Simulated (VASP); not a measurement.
# LiH (Fm-3m) in VASP: notebook

Runs on LiH. Level: PBE. Tasks: single point.

Everything below comes from runs of VASP 6.6.1. Logs are shortened: lines on timing, memory, paths and dates and some standing lists are left out, and cuts for length are marked.

**1. Starting point**

Symmetry: Fm-3m, No. 225, cubic system. The conventional cell has a = 4.074 Å, b = 4.074 Å, c = 4.074 Å, α = 90.00°, β = 90.00°, γ = 90.00°. Around Li (site symmetry m-3m) lie 6 H at 2.04 Å. H (site symmetry m-3m) is surrounded by 6 Li at 2.04 Å.

**2. Single point, PBE**

Input file INCAR:

```
SYSTEM = LiH
ALGO = Normal
EDIFF = 1E-7
ENCUT = 520
GGA = PE
ISIF = 2
ISMEAR = 0
LASPH = .TRUE.
LCHARG = .FALSE.
LREAL = .FALSE.
LWAVE = .FALSE.
NBANDS = 9
NELECT = 3.5
NELM = 80
PREC = Accurate
SIGMA = 0.05
```

Input file KPOINTS:

```
k-points
0
G
  14 14 14
  0 0 0
```

Input file POSCAR:

```
LiH
1.0
    0.0000000000      2.0367500000      2.0367500000
    2.0367500000      0.0000000000      2.0367500000
    2.0367500000      2.0367500000      0.0000000000
Li H
1 1
Direct
    0.0000000000      0.0000000000      0.0000000000
    0.5000000000      0.5000000000      0.5000000000
```

Potentials or basis: VASP PAW PBE potentials, release 64 (Li_sv, H).

Run with:

```
cat potpaw_PBE.64/Li_sv/POTCAR potpaw_PBE.64/H/POTCAR > POTCAR
mpirun -np 1 vasp_std > vasp.out
```

OUTCAR:

```text
SYSTEM = LiH
   EDIFF = 1E-7
   ENCUT = 520
   GGA = PE
   ISIF = 2
   ISMEAR = 0
   LASPH = .TRUE.
   LREAL = .FALSE.
   NELECT = 3.5
   NELM = 80
   PREC = Accurate

 ion  position               nearest neighbor table
   1  0.000  0.000  0.000-
   2  0.500  0.500  0.500-

  LATTYP: Found a face centered cubic cell.
 ALAT       =     4.0735000000

  Lattice vectors:

 A1 = (   0.0000000000,   2.0367500000,   2.0367500000)
 A2 = (   2.0367500000,   0.0000000000,   2.0367500000)
 A3 = (   2.0367500000,   2.0367500000,   0.0000000000)

Analysis of symmetry for initial positions (statically):
=====================================================================
 Subroutine PRICEL returns:
 Original cell was already a primitive cell.

 Routine SETGRP: Setting up the symmetry group for a
 face centered cubic supercell.

 Subroutine GETGRP returns: Found 48 space group operations
 (whereof 48 operations were pure point group operations)
 out of a pool of 48 trial point group operations.

The static configuration has the point symmetry O_h .

Analysis of symmetry for dynamics (positions and initial velocities):
=====================================================================
 Subroutine PRICEL returns:
 Original cell was already a primitive cell.

 Routine SETGRP: Setting up the symmetry group for a
 face centered cubic supercell.

 Subroutine GETGRP returns: Found 48 space group operations
 (whereof 48 operations were pure point group operations)
 out of a pool of 48 trial point group operations.

The dynamic configuration has the point symmetry O_h .

 Subroutine INISYM returns: Found 48 space group operations
 (whereof 48 operations are pure point group operations),
 and found     1 'primitive' translations

----------------------------------------------------------------------------------------

                                     Primitive cell

  volume of cell :      16.8983

  direct lattice vectors                    reciprocal lattice vectors
     0.000000000  2.036750000  2.036750000    -0.245489137  0.245489137  0.245489137
     2.036750000  0.000000000  2.036750000     0.245489137 -0.245489137  0.245489137
     2.036750000  2.036750000  0.000000000     0.245489137  0.245489137 -0.245489137

  length of vectors
     2.880399473  2.880399473  2.880399473     0.425199658  0.425199658  0.425199658

[... 79 lines left out ...]
   NELM   =     80;   NELMIN=  2; NELMDL= -5     # of ELM steps
   EDIFF  = 0.1E-06   stopping-criterion for ELM
   LREAL  =      F    real-space projection
   EDIFFG = 0.1E-05   stopping-criterion for IOM
   NSW    =      0    number of steps for IOM
   IBRION =     -1    ionic relax: 0-MD 1-quasi-New 2-CG
   NFREE  =      0    steps in history (QN), initial steepest desc. (CG)
   ISIF   =      2    stress and relaxation
   ISYM   =      2    0-nonsym 1-usesym 2-fastsym
   POTIM  = 0.5000    time-step for ionic-motion
   TEBEG  =    0.0;   TEEND  =   0.0 temperature during run
   PSTRESS=    0.0 pullay stress
   NELECT =       3.5000    total number of electrons
   NUPDOWN=      -1.0000    fix difference up-down
   EMIN   =  10.00;   EMAX   =-10.00  energy-range for DOS
   EFERMI =   0.00;   METHOD = LEGACY
   ISMEAR =     0;   SIGMA  =   0.05  broadening in eV -4-tet -1-fermi 0-gaus
   EFERMI_NEDOS =   21; number of points for ismear=-14 and -15
   IALGO  =     38    algorithm
   IMIX   =      4    mixing-type and parameters
     AMIX     =   0.40;   BMIX     =  1.00
     AMIX_MAG =   1.60;   BMIX_MAG =  1.00
  volume/ion in A,a.u.               =       8.45        57.02
  Fermi-wavevector in a.u.,A,eV,Ry     =   0.968612  1.830411 12.765108  0.938209
  Thomas-Fermi vector in A             =   2.098596
   LORBIT       =      0    0 simple, 1 ext, 2 COOP (PROOUT), +10 PAW based schemes
   GGA     = PE    functional components
   LHFCALC =     F    Hartree Fock is set to
   AEXX    =    0.0000 exact exchange contribution
   IVDW    =     0    specifies the selected vdW correction
   LEPSILON=     F    determine dielectric tensor
   LRPA    =     F    only Hartree local field effects (RPA)
 non-spin polarized calculation
 Gauss-broadening in eV      SIGMA  =   0.05
  energy-cutoff  :      520.00
  volume of cell :       16.90
 maximum number of plane-waves:       467
 NGX is ok and might be reduce to    24
   NGX = 11   NGY = 11   NGZ = 11

 number of electron       3.4999999 magnetization

 Free energy of the ion-electron system (eV)
  ---------------------------------------------------
  ext. energy  EPLUGINS =         0.00000000
  ---------------------------------------------------
  free energy    TOTEN  =        -5.67423934 eV

  energy without entropy =       -5.67358707  energy(sigma->0) =       -5.67391321

 E-fermi :  -1.5127     XC(G=0):  -7.7305

 val. band max:       -1.5725561857   @ k =  -0.3571   0.2857   0.0714
 cond. band min:      -1.5022186983   @ k =  -0.3571   0.2857   0.0000
 fundamental gap:      0.0703374874
 Fermi energy:        -1.5127017094

 k-point     1 :       0.0000    0.0000    0.0000
  band No.  band energies     occupation
      1     -43.7277      2.00000
      2      -5.1710      2.00000
      3      15.1086      0.00000
      4      17.8986      0.00000
      5      17.8987      0.00000
      6      17.8987      0.00000
      7      22.6996      0.00000
      8      22.6996      0.00000
      9      22.6996      0.00000
[... 265 lines left out ...]
 k-point    24 :       0.2857    0.1429    0.0000
  band No.  band energies     occupation
      1     -43.7048      2.00000
      2      -3.9341      2.00000
      3      10.0785      0.00000
      4      13.0891      0.00000
      5      14.2517      0.00000
      6      17.8314      0.00000
      7      20.1820      0.00000
      8      23.2880      0.00000
      9      25.8517      0.00000

 [... further k-points ...]
[... 5 lines left out ...]
  --------------------------------------------------------------------------------------
  -------------------------------------------------------------------------------------
  Total       -1.9991190     -1.9991190     -1.9991190      0.0000000     -0.0000000     -0.0000000
  in kB     -189.5422592   -189.5422592   -189.5422592      0.0000000     -0.0000000     -0.0000000
  external PRESSURE =    -189.5422592 kB  Pullay stress =       0.0000000 kB

 VOLUME and BASIS-vectors are now :
 -----------------------------------------------------------------------------
  energy-cutoff  :      520.00
  volume of cell :       16.90
      direct lattice vectors                 reciprocal lattice vectors
     0.000000000  2.036750000  2.036750000    -0.245489137  0.245489137  0.245489137
     2.036750000  0.000000000  2.036750000     0.245489137 -0.245489137  0.245489137
     2.036750000  2.036750000  0.000000000     0.245489137  0.245489137 -0.245489137

 POSITION                                       TOTAL-FORCE (eV/Angst)
 -----------------------------------------------------------------------------------
      0.00000      0.00000      0.00000        -0.000000      0.000000      0.000000
      2.03675      2.03675      2.03675         0.000000     -0.000000     -0.000000
 -----------------------------------------------------------------------------------
    total drift:                                0.000000     -0.000000     -0.000000

  FREE ENERGIE OF THE ION-ELECTRON SYSTEM (eV)
  ---------------------------------------------------
  free  energy   TOTEN  =        -5.6742393404 eV

  energy  without entropy=       -5.6735870723  energy(sigma->0) =       -5.67391321
```

OSZICAR:

```text
N       E                     dE             d eps       ncg     rms          rms(c)
DAV:   1    -0.127636998321E+01   -0.12764E+01   -0.79829E+02  1912   0.250E+02
DAV:   2    -0.539763562649E+01   -0.41213E+01   -0.39144E+01  2537   0.505E+01
DAV:   3    -0.545910611364E+01   -0.61470E-01   -0.60598E-01  2370   0.524E+00
DAV:   4    -0.545940002858E+01   -0.29391E-03   -0.29387E-03  2604   0.321E-01
DAV:   5    -0.545940157682E+01   -0.15482E-05   -0.15485E-05  2316   0.174E-02    0.159E+00
DAV:   6    -0.568053284711E+01   -0.22113E+00   -0.72150E-02  2145   0.105E+00    0.740E-01
DAV:   7    -0.567461541991E+01    0.59174E-02   -0.26558E-02  2405   0.675E-01    0.203E-01
DAV:   8    -0.567411049376E+01    0.50493E-03   -0.15120E-03  2063   0.230E-01    0.425E-02
DAV:   9    -0.567426192783E+01   -0.15143E-03   -0.19630E-04  2321   0.703E-02    0.260E-02
DAV:  10    -0.567424118494E+01    0.20743E-04   -0.20735E-05  2201   0.225E-02    0.201E-03
DAV:  11    -0.567423938822E+01    0.17967E-05   -0.97931E-07  2375   0.695E-03    0.775E-04
DAV:  12    -0.567423934038E+01    0.47840E-07   -0.12119E-07  1934   0.221E-03
   1 F= -.56742393E+01 E0= -.56739132E+01  d E =-.652268E-03
```

It took 5.1 s on 1 thread of Intel Xeon 6975P-C (Granite Rapids), shared host; peak memory 0.14 GiB.

What came out:

| Quantity | Value |
| --- | --- |
| Free energy | -5.6742 eV |
| Band gap on the k mesh | none (metal or under the smearing width) |

Caveat: the cell carries a net charge on a neutralising background, which shifts energy and pressure; the cell is charged against a uniform background, so pressure and absolute levels hang on convention; the cutoff is under 1.25 times the usual one of these potentials, so pressure, stress and relaxed cells hold a basis-set (Pulay) error.

**3. Single point, PBE**

Input file INCAR:

```
SYSTEM = LiH
PREC = Accurate
ENCUT = 520
EDIFF = 1E-7
ISMEAR = 0
SIGMA = 0.05
LREAL = .False.
LASPH = .True.
NELM = 60
ALGO = Normal
ISIF = 2
LWAVE = .False.
LCHARG = .True.
GGA = PE
LELF = .True.
LVHAR = .True.
NBANDS = 9
NELECT = 4.5
```

Input file KPOINTS:

```
regular mesh
0
Gamma
  14 14 14
  0 0 0
```

POSCAR is that of step 2.

Potentials or basis: VASP PAW PBE potentials, release 64 (Li_sv, H).

Run with:

```
cat potpaw_PBE.64/Li_sv/POTCAR potpaw_PBE.64/H/POTCAR > POTCAR
mpirun -np 1 vasp_std > vasp.out
```

Run time: 5.4 s. Hardware: 1 thread of Intel Xeon 6975P-C (Granite Rapids), shared host; peak memory 0.13 GiB.

The run converged. Its results:

```yaml
Free_energy: -4.1653 eV
Band_gap_on_the_k_mesh: none (metal or under the smearing width)
```

Levels at points of the mesh, in eV from the Fermi level:
```tsv
k point	band 1	band 2	band 3	band 4	band 5
(0.00, 0.00, 0.00)	-48.70	-10.17	10.56	12.56	12.56
(0.50, 0.00, 0.00)	-48.66	-7.34	-0.27	8.29	11.12
(0.50, 0.50, 0.00)	-48.64	-4.76	-2.04	5.63	5.63
```

Caveat: the cell carries a net charge on a neutralising background, which shifts energy and pressure; the cell is charged against a uniform background, so pressure and absolute levels hang on convention; the cutoff is under 1.25 times the usual one of these potentials, so pressure, stress and relaxed cells hold a basis-set (Pulay) error.

[end of part 1 of 2]
